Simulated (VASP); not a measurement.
# Ti3Sn (P6_3/mmc) in VASP: single point with PBEsol

Aim: the single point of Ti3Sn with PBEsol.

Program: VASP 6.6.1. These are calculated values, not measurements. Logs are shortened: lines on timing, memory, paths and dates and some standing lists are left out, and cuts for length are marked.

### Step 1. The cell of the first run

Symmetry: P6_3/mmc, No. 194, hexagonal system. The conventional cell has a = 5.839 Å, b = 5.839 Å, c = 4.701 Å, α = 90.00°, β = 90.00°, γ = 120.00°. Within 3.8 Å of Ti (site symmetry mm2) lie 8 Ti at 2.87 to 2.96 Å and 4 Sn at 2.91 to 2.92 Å. Sn (site symmetry -6m2) has 12 Ti at 2.91 to 2.92 Å within 3.8 Å.

### Step 2. Single point, PBEsol

The input, INCAR:

```
  ALGO = Normal
  EDIFF = 1E-6
  ENCUT = 520
  GGA = PS
  ISIF = 2
  ISMEAR = 0
  LASPH = True
  LCHARG = True
  LELF = True
  LREAL = False
  LVHAR = True
  LWAVE = False
  NBANDS = 60
  NELM = 100
  PREC = Accurate
  SIGMA = 0.1
```

The input, KPOINTS:

```
k-points
0
Gamma
  9 9 8
```

The input, POSCAR:

```
Ti3Sn
1.0
    5.8386211095      0.0000000000      0.0000000000
   -2.9193105548      5.0563942039      0.0000000000
    0.0000000000      0.0000000000      4.7011855260
Ti Sn
6 2
Direct
    0.1641292941      0.3282585882      0.7500000000
    0.6717414118      0.8358707059      0.7500000000
    0.1641292941      0.8358707059      0.7500000000
    0.8358707059      0.6717414118      0.2500000000
    0.3282585882      0.1641292941      0.2500000000
    0.8358707059      0.1641292941      0.2500000000
    0.6666666667      0.3333333333      0.7500000000
    0.3333333333      0.6666666667      0.2500000000
```

Potentials or basis: VASP PAW PBE potentials, release 64 (Ti_sv, Sn_d).

Started as:

```sh
$ cat potpaw_PBE.64/Ti_sv/POTCAR potpaw_PBE.64/Sn_d/POTCAR > POTCAR
$ mpirun -np 1 vasp_std > vasp.out
```

OUTCAR:

```text
EDIFF = 1E-6
   ENCUT = 520
   GGA = PS
   ISIF = 2
   ISMEAR = 0
   LASPH = True
   LREAL = False
   NELM = 100
   PREC = Accurate

 ion  position               nearest neighbor table
   1  0.164  0.328  0.750-   2 2.87   3 2.87   6 2.88   6 2.88   5 2.88   5 2.88   8 2.91   8 2.91
                             7 2.92   7 2.92
   2  0.672  0.836  0.750-   1 2.87   3 2.87   6 2.88   6 2.88   4 2.88   4 2.88   8 2.91   8 2.91
                             7 2.92   7 2.92
   3  0.164  0.836  0.750-   2 2.87   1 2.87   4 2.88   4 2.88   5 2.88   5 2.88   8 2.91   8 2.91
                             7 2.92   7 2.92
   4  0.836  0.672  0.250-   5 2.87   6 2.87   3 2.88   3 2.88   2 2.88   2 2.88   7 2.91   7 2.91
                             8 2.92   8 2.92
   5  0.328  0.164  0.250-   4 2.87   6 2.87   3 2.88   3 2.88   1 2.88   1 2.88   7 2.91   7 2.91
                             8 2.92   8 2.92
   6  0.836  0.164  0.250-   5 2.87   4 2.87   1 2.88   1 2.88   2 2.88   2 2.88   7 2.91   7 2.91
                             8 2.92   8 2.92
   7  0.667  0.333  0.750-   6 2.91   6 2.91   5 2.91   5 2.91   4 2.91   4 2.91   1 2.92   2 2.92
                             3 2.92   3 2.92   1 2.92   2 2.92
   8  0.333  0.667  0.250-   3 2.91   3 2.91   2 2.91   2 2.91   1 2.91   1 2.91   4 2.92   5 2.92
                             6 2.92   6 2.92   4 2.92   5 2.92

  LATTYP: Found a hexagonal cell.
 ALAT       =     5.8386211095
 C/A-ratio  =     0.8051876355

  Lattice vectors:

 A1 = (   5.8386211095,   0.0000000000,   0.0000000000)
 A2 = (  -2.9193105548,   5.0563942039,   0.0000000000)
 A3 = (   0.0000000000,   0.0000000000,   4.7011855260)

Analysis of symmetry for initial positions (statically):
=====================================================================
 Subroutine PRICEL returns:
 Original cell was already a primitive cell.

 Routine SETGRP: Setting up the symmetry group for a
 hexagonal supercell.

 Subroutine GETGRP returns: Found 24 space group operations
 (whereof 12 operations were pure point group operations)
 out of a pool of 24 trial point group operations.

The static configuration has the point symmetry D_3d.
 The point group associated with its full space group is D_6h.

Analysis of symmetry for dynamics (positions and initial velocities):
=====================================================================
 Subroutine PRICEL returns:
 Original cell was already a primitive cell.

 Routine SETGRP: Setting up the symmetry group for a
 hexagonal supercell.

 Subroutine GETGRP returns: Found 24 space group operations
 (whereof 12 operations were pure point group operations)
 out of a pool of 24 trial point group operations.

[... 124 lines left out ...]
   NELECT =     100.0000    total number of electrons
   NUPDOWN=      -1.0000    fix difference up-down
   EMIN   =  10.00;   EMAX   =-10.00  energy-range for DOS
   EFERMI =   0.00;   METHOD = LEGACY
   ISMEAR =     0;   SIGMA  =   0.10  broadening in eV -4-tet -1-fermi 0-gaus
   EFERMI_NEDOS =   21; number of points for ismear=-14 and -15
   IALGO  =     38    algorithm
   IMIX   =      4    mixing-type and parameters
     AMIX     =   0.40;   BMIX     =  1.00
     AMIX_MAG =   1.60;   BMIX_MAG =  1.00
  volume/ion in A,a.u.               =      17.35       117.08
  Fermi-wavevector in a.u.,A,eV,Ry     =   1.467648  2.773453 29.306829  2.153991
  Thomas-Fermi vector in A             =   2.583241
   LORBIT       =      0    0 simple, 1 ext, 2 COOP (PROOUT), +10 PAW based schemes
   GGA     = PS    functional components
   LHFCALC =     F    Hartree Fock is set to
   AEXX    =    0.0000 exact exchange contribution
   IVDW    =     0    specifies the selected vdW correction
   LEPSILON=     F    determine dielectric tensor
   LRPA    =     F    only Hartree local field effects (RPA)
 non-spin polarized calculation
 Gauss-broadening in eV      SIGMA  =   0.10
  energy-cutoff  :      520.00
  volume of cell :      138.79
 maximum number of plane-waves:      3774
 NGX is ok and might be reduce to    48
   NGX = 21   NGY = 21   NGZ = 17

 number of electron     100.0000000 magnetization

 number of electron      99.9999978 magnetization

 Free energy of the ion-electron system (eV)
  ---------------------------------------------------
  ext. energy  EPLUGINS =         0.00000000
  ---------------------------------------------------
  free energy    TOTEN  =       -61.34410187 eV

  energy without entropy =      -61.30016176  energy(sigma->0) =      -61.32213182

 E-fermi :   9.6864     XC(G=0): -11.9306

 val. band max:        9.6846094187   @ k =   0.4444   0.0000   0.3750
 cond. band min:       9.6883508096   @ k =   0.0000   0.0000   0.3750
 fundamental gap:      0.0037413909
 Fermi energy:         9.6864446857

 k-point     1 :       0.0000    0.0000    0.0000
  band No.  band energies     occupation
      1     -46.8735      2.00000
      2     -46.7884      2.00000
      3     -46.7884      2.00000
      4     -46.7781      2.00000
      5     -46.7422      2.00000
      6     -46.7422      2.00000
[... 1501 lines left out ...]
     59      11.4306      0.00000
     60      11.7054      0.00000

 [... further k-points ...]

------------------------ aborting loop because EDIFF is reached ----------------------------------------

  FORCE on cell =-STRESS in cart. coord.  units (eV):
  Direction    XX          YY          ZZ          XY          YZ          ZX
  --------------------------------------------------------------------------------------
  -------------------------------------------------------------------------------------
  Total       -0.0389057     -0.0389057     -0.0417368      0.0000000     -0.0000000      0.0000000
  in kB       -0.4491226     -0.4491226     -0.4818051      0.0000000     -0.0000000      0.0000000
  external PRESSURE =      -0.4600168 kB  Pullay stress =       0.0000000 kB

 VOLUME and BASIS-vectors are now :
 -----------------------------------------------------------------------------
  energy-cutoff  :      520.00
  volume of cell :      138.79
      direct lattice vectors                 reciprocal lattice vectors
     5.838621110  0.000000000  0.000000000     0.171273316  0.098884695  0.000000000
    -2.919310555  5.056394204  0.000000000     0.000000000  0.197769391  0.000000000
     0.000000000  0.000000000  4.701185526     0.000000000  0.000000000  0.212712303

 POSITION                                       TOTAL-FORCE (eV/Angst)
 -----------------------------------------------------------------------------------
     -0.00000      1.65980      3.52589         0.000000     -0.008611      0.000000
      1.48188      4.22649      3.52589         0.007457      0.004305      0.000000
     -1.48188      4.22649      3.52589        -0.007457      0.004305     -0.000000
      2.91931      3.39659      1.17530        -0.000000      0.008611     -0.000000
      1.43743      0.82990      1.17530        -0.007457     -0.004305      0.000000
      4.40119      0.82990      1.17530         0.007457     -0.004305      0.000000
      2.91931      1.68546      3.52589         0.000000      0.000000      0.000000
     -0.00000      3.37093      1.17530        -0.000000      0.000000      0.000000
 -----------------------------------------------------------------------------------
    total drift:                               -0.000001      0.000001     -0.000000

  FREE ENERGIE OF THE ION-ELECTRON SYSTEM (eV)
  ---------------------------------------------------
  free  energy   TOTEN  =       -61.3441018733 eV

  energy  without entropy=      -61.3001617632  energy(sigma->0) =      -61.32213182
```

OSZICAR:

```text
N       E                     dE             d eps       ncg     rms          rms(c)
DAV:   1     0.140262375904E+04    0.14026E+04   -0.48991E+04  7240   0.239E+03
DAV:   2     0.160675350599E+03   -0.12419E+04   -0.12232E+04  7200   0.700E+02
DAV:   3    -0.345795636143E+02   -0.19525E+03   -0.18970E+03  8852   0.240E+02
DAV:   4    -0.659548017548E+02   -0.31375E+02   -0.30536E+02 10504   0.783E+01
DAV:   5    -0.687815931774E+02   -0.28268E+01   -0.28033E+01 11408   0.200E+01    0.230E+01
DAV:   6    -0.613394993585E+02    0.74421E+01   -0.35972E+01  9380   0.342E+01    0.531E+00
DAV:   7    -0.613290755088E+02    0.10424E-01   -0.33604E+00  9760   0.855E+00    0.381E+00
DAV:   8    -0.613354993319E+02   -0.64238E-02   -0.42376E-01 10012   0.413E+00    0.154E+00
DAV:   9    -0.613434187586E+02   -0.79194E-02   -0.11145E-01  9200   0.169E+00    0.498E-01
DAV:  10    -0.613439290037E+02   -0.51025E-03   -0.35771E-02  9876   0.105E+00    0.115E-01
DAV:  11    -0.613441196626E+02   -0.19066E-03   -0.19349E-03 10568   0.254E-01    0.354E-02
DAV:  12    -0.613441228560E+02   -0.31934E-05   -0.43388E-04 10288   0.111E-01    0.427E-02
DAV:  13    -0.613441009477E+02    0.21908E-04   -0.23746E-04  9480   0.795E-02    0.589E-03
DAV:  14    -0.613441020284E+02   -0.10807E-05   -0.92674E-06  8032   0.149E-02    0.491E-03
DAV:  15    -0.613441018733E+02    0.15511E-06   -0.14650E-06  6008   0.742E-03
   1 F= -.61344102E+02 E0= -.61322132E+02  d E =-.439401E-01
```

stdout:

```text
POSCAR found type information on POSCAR TiSn
 POSCAR found :  2 types and       8 ions
 scaLAPACK will be used
 -----------------------------------------------------------------------------
|                                                                             |
|                                                                             |
|     You enforced a specific xc type in the INCAR file but a different       |
|     I HOPE YOU KNOW WHAT YOU ARE DOING!                                     |
|                                                                             |
 -----------------------------------------------------------------------------

 LDA part: xc-table for (Slater+PW92), standard interpolation
 POSCAR, INCAR and KPOINTS ok, starting setup
 FFT: planning ... GRIDC
 FFT: planning ... GRID_SOFT
 FFT: planning ... GRID
 WAVECAR not read
 entering main loop
```

It used 1800 s of CPU time on 1 thread of AMD EPYC 7R13 Processor (Zen 3), with other jobs on the host.

Results:

- Free energy: -61.3441 eV
- Pressure: 0.0 GPa
- Largest force: 0.009 eV/Å
- Band gap on the k mesh: zero (band 50 reaches 9.99 eV, above the bottom of band 51 at 9.52 eV)

Forces on the atoms (eV/Å):
```
Ti   0.000 -0.009  0.000
Ti   0.007  0.004  0.000
Ti  -0.007  0.004  0.000
Ti   0.000  0.009  0.000
Ti  -0.007 -0.004  0.000
Ti   0.007 -0.004  0.000
Sn   0.000  0.000  0.000
Sn   0.000  0.000  0.000
```

Caveat: the PAW data sets were made with another functional, which shifts forces and pressure a little; spin-orbit coupling is left out, which moves the levels of the heavy elements.
